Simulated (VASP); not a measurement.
# LuF3 (P-3c1) in VASP: relaxation of cell and atoms with LDA

Aim: the relaxation of cell and atoms of LuF3 with LDA.

Everything below comes from runs of VASP 6.6.1. Logs are shortened: lines on timing, memory, paths and dates and some standing lists are left out, and cuts for length are marked.

## (1) The cell of the first run

The structure is trigonal, space group P-3c1 (No. 165). The conventional cell has a = 6.575 Å, b = 6.575 Å, c = 6.761 Å, α = 90.00°, β = 90.00°, γ = 120.00°. Lu (site symmetry 2) has 11 F at 2.20 to 2.87 Å within 2.9 Å. Within 3.0 Å of F (site symmetry 32) lie 3 Lu at 2.28 Å and 6 F at 2.55 Å. F (site symmetry 3) has 3 Lu at 2.20 Å and 9 F at 2.44 to 2.63 Å within 2.9 Å. F (site symmetry 1) has 4 Lu at 2.24 to 2.87 Å and 8 F at 2.44 to 2.63 Å within 3.0 Å.

## (2) Relaxation of cell and atoms, LDA

INCAR

```
PREC = Accurate
ENCUT = 600
EDIFF = 1E-6
ISMEAR = -1
SIGMA = 0.01
LREAL = Auto
LASPH = True
NELM = 100
ALGO = Normal
ISIF = 3
LWAVE = False
LCHARG = False
GGA = CA
IBRION = 2
NSW = 80
EDIFFG = -0.01
KPAR = 4
```

KPOINTS

```
Automatic mesh
0
Gamma
  5 5 4
```

POSCAR

```
LuF3
1.0
    6.5754841000      0.0000000000      0.0000000000
   -3.2877421000      5.6945363000      0.0000000000
    0.0000000000      0.0000000000      6.7612187000
Lu F
6 18
Direct
    0.3468483000      0.0000000000      0.7500000000
    0.6531517000      0.0000000000      0.2500000000
    0.0000000000      0.3468483000      0.7500000000
    0.0000000000      0.6531517000      0.2500000000
    0.6531517000      0.6531517000      0.7500000000
    0.3468483000      0.3468483000      0.2500000000
    0.0000000000      0.0000000000      0.7500000000
    0.0000000000      0.0000000000      0.2500000000
    0.3333333300      0.6666666700      0.6831024200
    0.6666666700      0.3333333300      0.3168975800
    0.6666666700      0.3333333300      0.8168975800
    0.3333333300      0.6666666700      0.1831024200
    0.3755836000      0.3046639000      0.5775202600
    0.6244164000      0.6953361000      0.4224797400
    0.6953361000      0.0709197000      0.5775202600
    0.3046639000      0.3755836000      0.9224797400
    0.3046639000      0.9290803000      0.4224797400
    0.6953361000      0.6244164000      0.0775202600
    0.9290803000      0.6244164000      0.5775202600
    0.0709197000      0.6953361000      0.9224797400
    0.0709197000      0.3755836000      0.4224797400
    0.9290803000      0.3046639000      0.0775202600
    0.6244164000      0.9290803000      0.9224797400
    0.3755836000      0.0709197000      0.0775202600
```

Potentials or basis: VASP PAW PBE potentials, release 64 (Lu, F).

Started as:

```bash
$ cat potpaw_PBE.64/Lu/POTCAR potpaw_PBE.64/F/POTCAR > POTCAR
$ mpirun -np 4 vasp_std > vasp.out
```

OUTCAR:

```text
PREC = Accurate
   ENCUT = 600
   EDIFF = 1E-6
   ISMEAR = -1
   LREAL = Auto
   LASPH = True
   NELM = 100
   ISIF = 3
   GGA = CA
   IBRION = 2
   NSW = 80
   EDIFFG = -0.01

 ion  position               nearest neighbor table
   1  0.347  0.000  0.750-   9 2.20  11 2.20  20 2.24  13 2.24  17 2.25  24 2.25   7 2.28  15 2.40
                            23 2.40   3 3.72   3 3.72   5 3.72   5 3.72
   2  0.653  0.000  0.250-  10 2.20  12 2.20  22 2.24  14 2.24  15 2.25  23 2.25   8 2.28  17 2.40
                            24 2.40   4 3.72   4 3.72   6 3.72   6 3.72
   3  0.000  0.347  0.750-  11 2.20   9 2.20  15 2.24  16 2.24  22 2.25  21 2.25   7 2.28  20 2.40
                            19 2.40   1 3.72   5 3.72   1 3.72   5 3.72
   4  0.000  0.653  0.250-  12 2.20  10 2.20  17 2.24  18 2.24  20 2.25  19 2.25   8 2.28  22 2.40
                            21 2.40   2 3.72   6 3.72   2 3.72   6 3.72
   5  0.653  0.653  0.750-   9 2.20  11 2.20  19 2.24  23 2.24  18 2.25  14 2.25   7 2.28  16 2.40
                            13 2.40   3 3.72   3 3.72   1 3.72   1 3.72
   6  0.347  0.347  0.250-  10 2.20  12 2.20  21 2.24  24 2.24  16 2.25  13 2.25   8 2.28  18 2.40
                            14 2.40   4 3.72   4 3.72   2 3.72   2 3.72
   7  0.000  0.000  0.750-   5 2.28   1 2.28   3 2.28
   8  0.000  0.000  0.250-   6 2.28   2 2.28   4 2.28
   9  0.333  0.667  0.683-   1 2.20   3 2.20   5 2.20
  10  0.667  0.333  0.317-   2 2.20   4 2.20   6 2.20
  11  0.667  0.333  0.817-   3 2.20   1 2.20   5 2.20
  12  0.333  0.667  0.183-   4 2.20   2 2.20   6 2.20
[... 10 lines left out ...]
  23  0.624  0.929  0.922-   5 2.24   2 2.25   1 2.40
  24  0.376  0.071  0.078-   6 2.24   1 2.25   2 2.40

  LATTYP: Found a hexagonal cell.
 ALAT       =     6.5754841000
 C/A-ratio  =     1.0282465286

  Lattice vectors:

 A1 = (   6.5754841000,   0.0000000000,   0.0000000000)
 A2 = (  -3.2877421000,   5.6945363000,   0.0000000000)
 A3 = (   0.0000000000,   0.0000000000,   6.7612187000)

Analysis of symmetry for initial positions (statically):
=====================================================================
 Subroutine PRICEL returns:
 Original cell was already a primitive cell.

 Routine SETGRP: Setting up the symmetry group for a
 hexagonal supercell.

 Subroutine GETGRP returns: Found 12 space group operations
 (whereof  6 operations were pure point group operations)
 out of a pool of 24 trial point group operations.

The static configuration has the point symmetry S_6 .
 The point group associated with its full space group is D_3d.

Analysis of symmetry for dynamics (positions and initial velocities):
=====================================================================
 Subroutine PRICEL returns:
 Original cell was already a primitive cell.

 Routine SETGRP: Setting up the symmetry group for a
 hexagonal supercell.

 Subroutine GETGRP returns: Found 12 space group operations
[... 165 lines left out ...]
   GGA     = CA    functional components
   LHFCALC =     F    Hartree Fock is set to
   AEXX    =    0.0000 exact exchange contribution
   IVDW    =     0    specifies the selected vdW correction
   LEPSILON=     F    determine dielectric tensor
   LRPA    =     F    only Hartree local field effects (RPA)
 conjugate gradient relaxation of ions
 non-spin polarized calculation
  energy-cutoff  :      600.00
  volume of cell :      253.17
 maximum number of plane-waves:      8469
 NGX is ok and might be reduce to    54
   NGX = 27   NGY = 27   NGZ = 27

--------------------------------------- Ionic step        1  -------------------------------------------

 number of electron     275.9999958 magnetization

 Free energy of the ion-electron system (eV)
  ---------------------------------------------------
  ext. energy  EPLUGINS =         0.00000000
  ---------------------------------------------------
  free energy    TOTEN  =      -172.07342639 eV

  energy without entropy =     -172.07342639  energy(sigma->0) =     -172.07342639

------------------------ aborting loop because EDIFF is reached ----------------------------------------

  FORCE on cell =-STRESS in cart. coord.  units (eV):
  Direction    XX          YY          ZZ          XY          YZ          ZX
  --------------------------------------------------------------------------------------
  -------------------------------------------------------------------------------------
  Total       -1.2066584     -1.2066584     -0.7313122      0.0000000     -0.0000000      0.0000000
  in kB       -7.6363148     -7.6363149     -4.6280954      0.0000001     -0.0000000      0.0000000
  external PRESSURE =      -6.6335750 kB  Pullay stress =       0.0000000 kB
[... 45 lines left out ...]
--------------------------------------- Ionic step        2  -------------------------------------------

 number of electron     275.9999952 magnetization

 E-fermi :  -0.0314     XC(G=0): -12.6170

 val. band max:       -0.2599210568   @ k =   0.4000   0.2000   0.0000
 cond. band min:       7.5111439605   @ k =   0.0000   0.0000   0.0000
 fundamental gap:      7.7710650173
 Fermi energy:        -0.0314244521

 k-point     1 :       0.0000    0.0000    0.0000
  band No.  band energies     occupation
      1     -52.1756      2.00000
      2     -52.1693      2.00000
      3     -52.1618      2.00000
      4     -52.1618      2.00000
      5     -52.1609      2.00000
      6     -52.1609      2.00000
[... 2590 lines left out ...]
    149       9.0976      0.00000
    150       9.0976      0.00000
 [bands above 150 left out]

------------------------ aborting loop because EDIFF is reached ----------------------------------------

  FORCE on cell =-STRESS in cart. coord.  units (eV):
  Direction    XX          YY          ZZ          XY          YZ          ZX
  --------------------------------------------------------------------------------------
  -------------------------------------------------------------------------------------
  Total        0.1579905      0.1579905      0.5308525     -0.0000000     -0.0000000      0.0000000
  in kB        1.0061867      1.0061868      3.3808166     -0.0000000     -0.0000000      0.0000000
  external PRESSURE =       1.7977300 kB  Pullay stress =       0.0000000 kB
[... 393 lines left out ...]
--------------------------------------- Ionic step        9  -------------------------------------------

 number of electron     275.9999947 magnetization

 Free energy of the ion-electron system (eV)
  ---------------------------------------------------
  ext. energy  EPLUGINS =         0.00000000
  ---------------------------------------------------
  free energy    TOTEN  =      -172.09249986 eV

  energy without entropy =     -172.09249986  energy(sigma->0) =     -172.09249986

 E-fermi :   0.1304     XC(G=0): -12.6196

 val. band max:       -0.2594522932   @ k =   0.4000   0.2000   0.0000
 cond. band min:       7.5202451193   @ k =   0.0000   0.0000   0.0000
 fundamental gap:      7.7796974125
 Fermi energy:         0.1304171048

 k-point     1 :       0.0000    0.0000    0.0000
  band No.  band energies     occupation
      1     -52.1799      2.00000
      2     -52.1737      2.00000
      3     -52.1661      2.00000
      4     -52.1661      2.00000
      5     -52.1652      2.00000
      6     -52.1652      2.00000
[... 1804 lines left out ...]
    128      -0.6124      2.00000
    129      -0.5911      2.00000
    130
```

OSZICAR:

```text
N       E                     dE             d eps       ncg     rms          rms(c)
DAV:   1     0.797053691637E+04    0.79705E+04   -0.69152E+04  8783   0.602E+03
DAV:   2     0.229932153814E+04   -0.56712E+04   -0.52035E+04  6778   0.165E+03
DAV:   3     0.216592634350E+03   -0.20827E+04   -0.19179E+04  6122   0.500E+02
[... 97 lines left out ...]
DAV:   4    -0.172092482668E+03   -0.26898E-04   -0.53353E-04  8332   0.903E-02    0.237E-02
DAV:   5    -0.172092490775E+03   -0.81069E-05   -0.59636E-05  8799   0.116E-01    0.107E-02
DAV:   6    -0.172092497332E+03   -0.65571E-05   -0.37067E-05  7732   0.208E-02    0.852E-03
DAV:   7    -0.172092499292E+03   -0.19599E-05   -0.80526E-06  6767   0.105E-02    0.376E-03
DAV:   8    -0.172092499859E+03   -0.56750E-06   -0.23649E-06  4844   0.952E-03
   9 F= -.17209250E+03 E0= -.17209250E+03  d E =-.117425E-03
```

Run time: 41 min. Hardware: 4 MPI ranks of Intel Xeon 6975P-C (Granite Rapids), shared host; peak memory 0.7 GiB.

Results:

```
Free energy                           : -172.0925 eV
Relaxed volume                        : 10.48 Å³/atom
Relaxed cell                          : a = 6.554 Å, b = 6.554 Å, c = 6.761 Å, α = 90.00°, β = 90.00°, γ = 120.00°
Space group after relaxing (to 0.1 Å) : P-3c1 (No. 165)
Energy gained by relaxing             : 0.8 meV/atom
Ionic steps                           : 9
Pressure after relaxing               : -0.1 GPa
Largest force after relaxing          : 0.008 eV/Å
Band gap on the k mesh                : 7.78 eV (least direct gap 7.83 eV)
```

Forces on the atoms (eV/Å):
```
Lu  -0.004  0.000  0.000
Lu   0.004  0.000  0.000
Lu   0.002 -0.004  0.000
Lu  -0.002  0.004  0.000
Lu   0.002  0.004  0.000
Lu  -0.002 -0.004  0.000
F    0.000  0.000  0.000
F    0.000  0.000  0.000
F    0.000  0.000 -0.003
F    0.000  0.000  0.003
F    0.000  0.000  0.003
F    0.000  0.000 -0.003
F   -0.007 -0.003  0.000
F    0.007  0.003  0.000
F    0.006 -0.005  0.000
F    0.001 -0.008  0.000
F   -0.006  0.005  0.000
F   -0.001  0.008  0.000
F    0.001  0.008  0.000
F   -0.007  0.003  0.000
F   -0.001 -0.008  0.000
F    0.007 -0.003  0.000
F    0.006  0.005  0.000
F   -0.006 -0.005  0.000
```

The path:
| step | energy change (eV) | largest force (eV/Å) | pressure (GPa) | volume (Å³) |
| --- | --- | --- | --- | --- |
| 1 | 0.0000 | 0.0996 | -0.66 | 253.17 |
| 2 | -0.0093 | 0.1038 | 0.18 | 251.57 |
| 3 | -0.0097 | 0.1089 | 0.70 | 250.80 |
| 4 | -0.0156 | 0.0694 | 0.51 | 250.91 |
| 5 | -0.0178 | 0.0323 | 0.33 | 251.01 |
| 6 | -0.0179 | 0.0350 | 0.29 | 251.04 |
| 7 | -0.0190 | 0.0148 | -0.07 | 251.61 |
| 8 | -0.0190 | 0.0139 | -0.09 | 251.64 |
| 9 | -0.0191 | 0.0080 | -0.06 | 251.53 |

Final structure:
```cif
data_structure
_symmetry_space_group_name_H-M 'P 1'
_symmetry_Int_Tables_number 1
_cell_length_a 6.5541
_cell_length_b 6.5541
_cell_length_c 6.7614
_cell_angle_alpha 90.000
_cell_angle_beta 90.000
_cell_angle_gamma 120.000
_cell_volume 251.53
loop_
_atom_site_label
_atom_site_type_symbol
_atom_site_fract_x
_atom_site_fract_y
_atom_site_fract_z
_atom_site_occupancy
Lu1 Lu 0.34657 0.00000 0.75000 1
Lu2 Lu 0.65343 0.00000 0.25000 1
Lu3 Lu 0.00000 0.34657 0.75000 1
Lu4 Lu 0.00000 0.65343 0.25000 1
Lu5 Lu 0.65343 0.65343 0.75000 1
Lu6 Lu 0.34657 0.34657 0.25000 1
F1 F 0.00000 0.00000 0.75000 1
F2 F 0.00000 0.00000 0.25000 1
F3 F 0.33333 0.66667 0.67985 1
F4 F 0.66667 0.33333 0.32015 1
F5 F 0.66667 0.33333 0.82015 1
F6 F 0.33333 0.66667 0.17985 1
F7 F 0.37519 0.30649 0.57895 1
F8 F 0.62481 0.69351 0.42105 1
F9 F 0.69351 0.06870 0.57895 1
F10 F 0.30649 0.37519 0.92105 1
F11 F 0.30649 0.93130 0.42105 1
F12 F 0.69351 0.62481 0.07895 1
F13 F 0.93130 0.62481 0.57895 1
F14 F 0.06870 0.69351 0.92105 1
F15 F 0.06870 0.37519 0.42105 1
F16 F 0.93130 0.30649 0.07895 1
F17 F 0.62481 0.93130 0.92105 1
F18 F 0.37519 0.06870 0.07895 1
```

Caveat: the PAW data sets were made with another functional, which shifts forces and pressure a little; spin-orbit coupling is left out, which moves the levels of the heavy elements; an odd mesh through Γ misses points on the zone boundary, where band edges can lie.
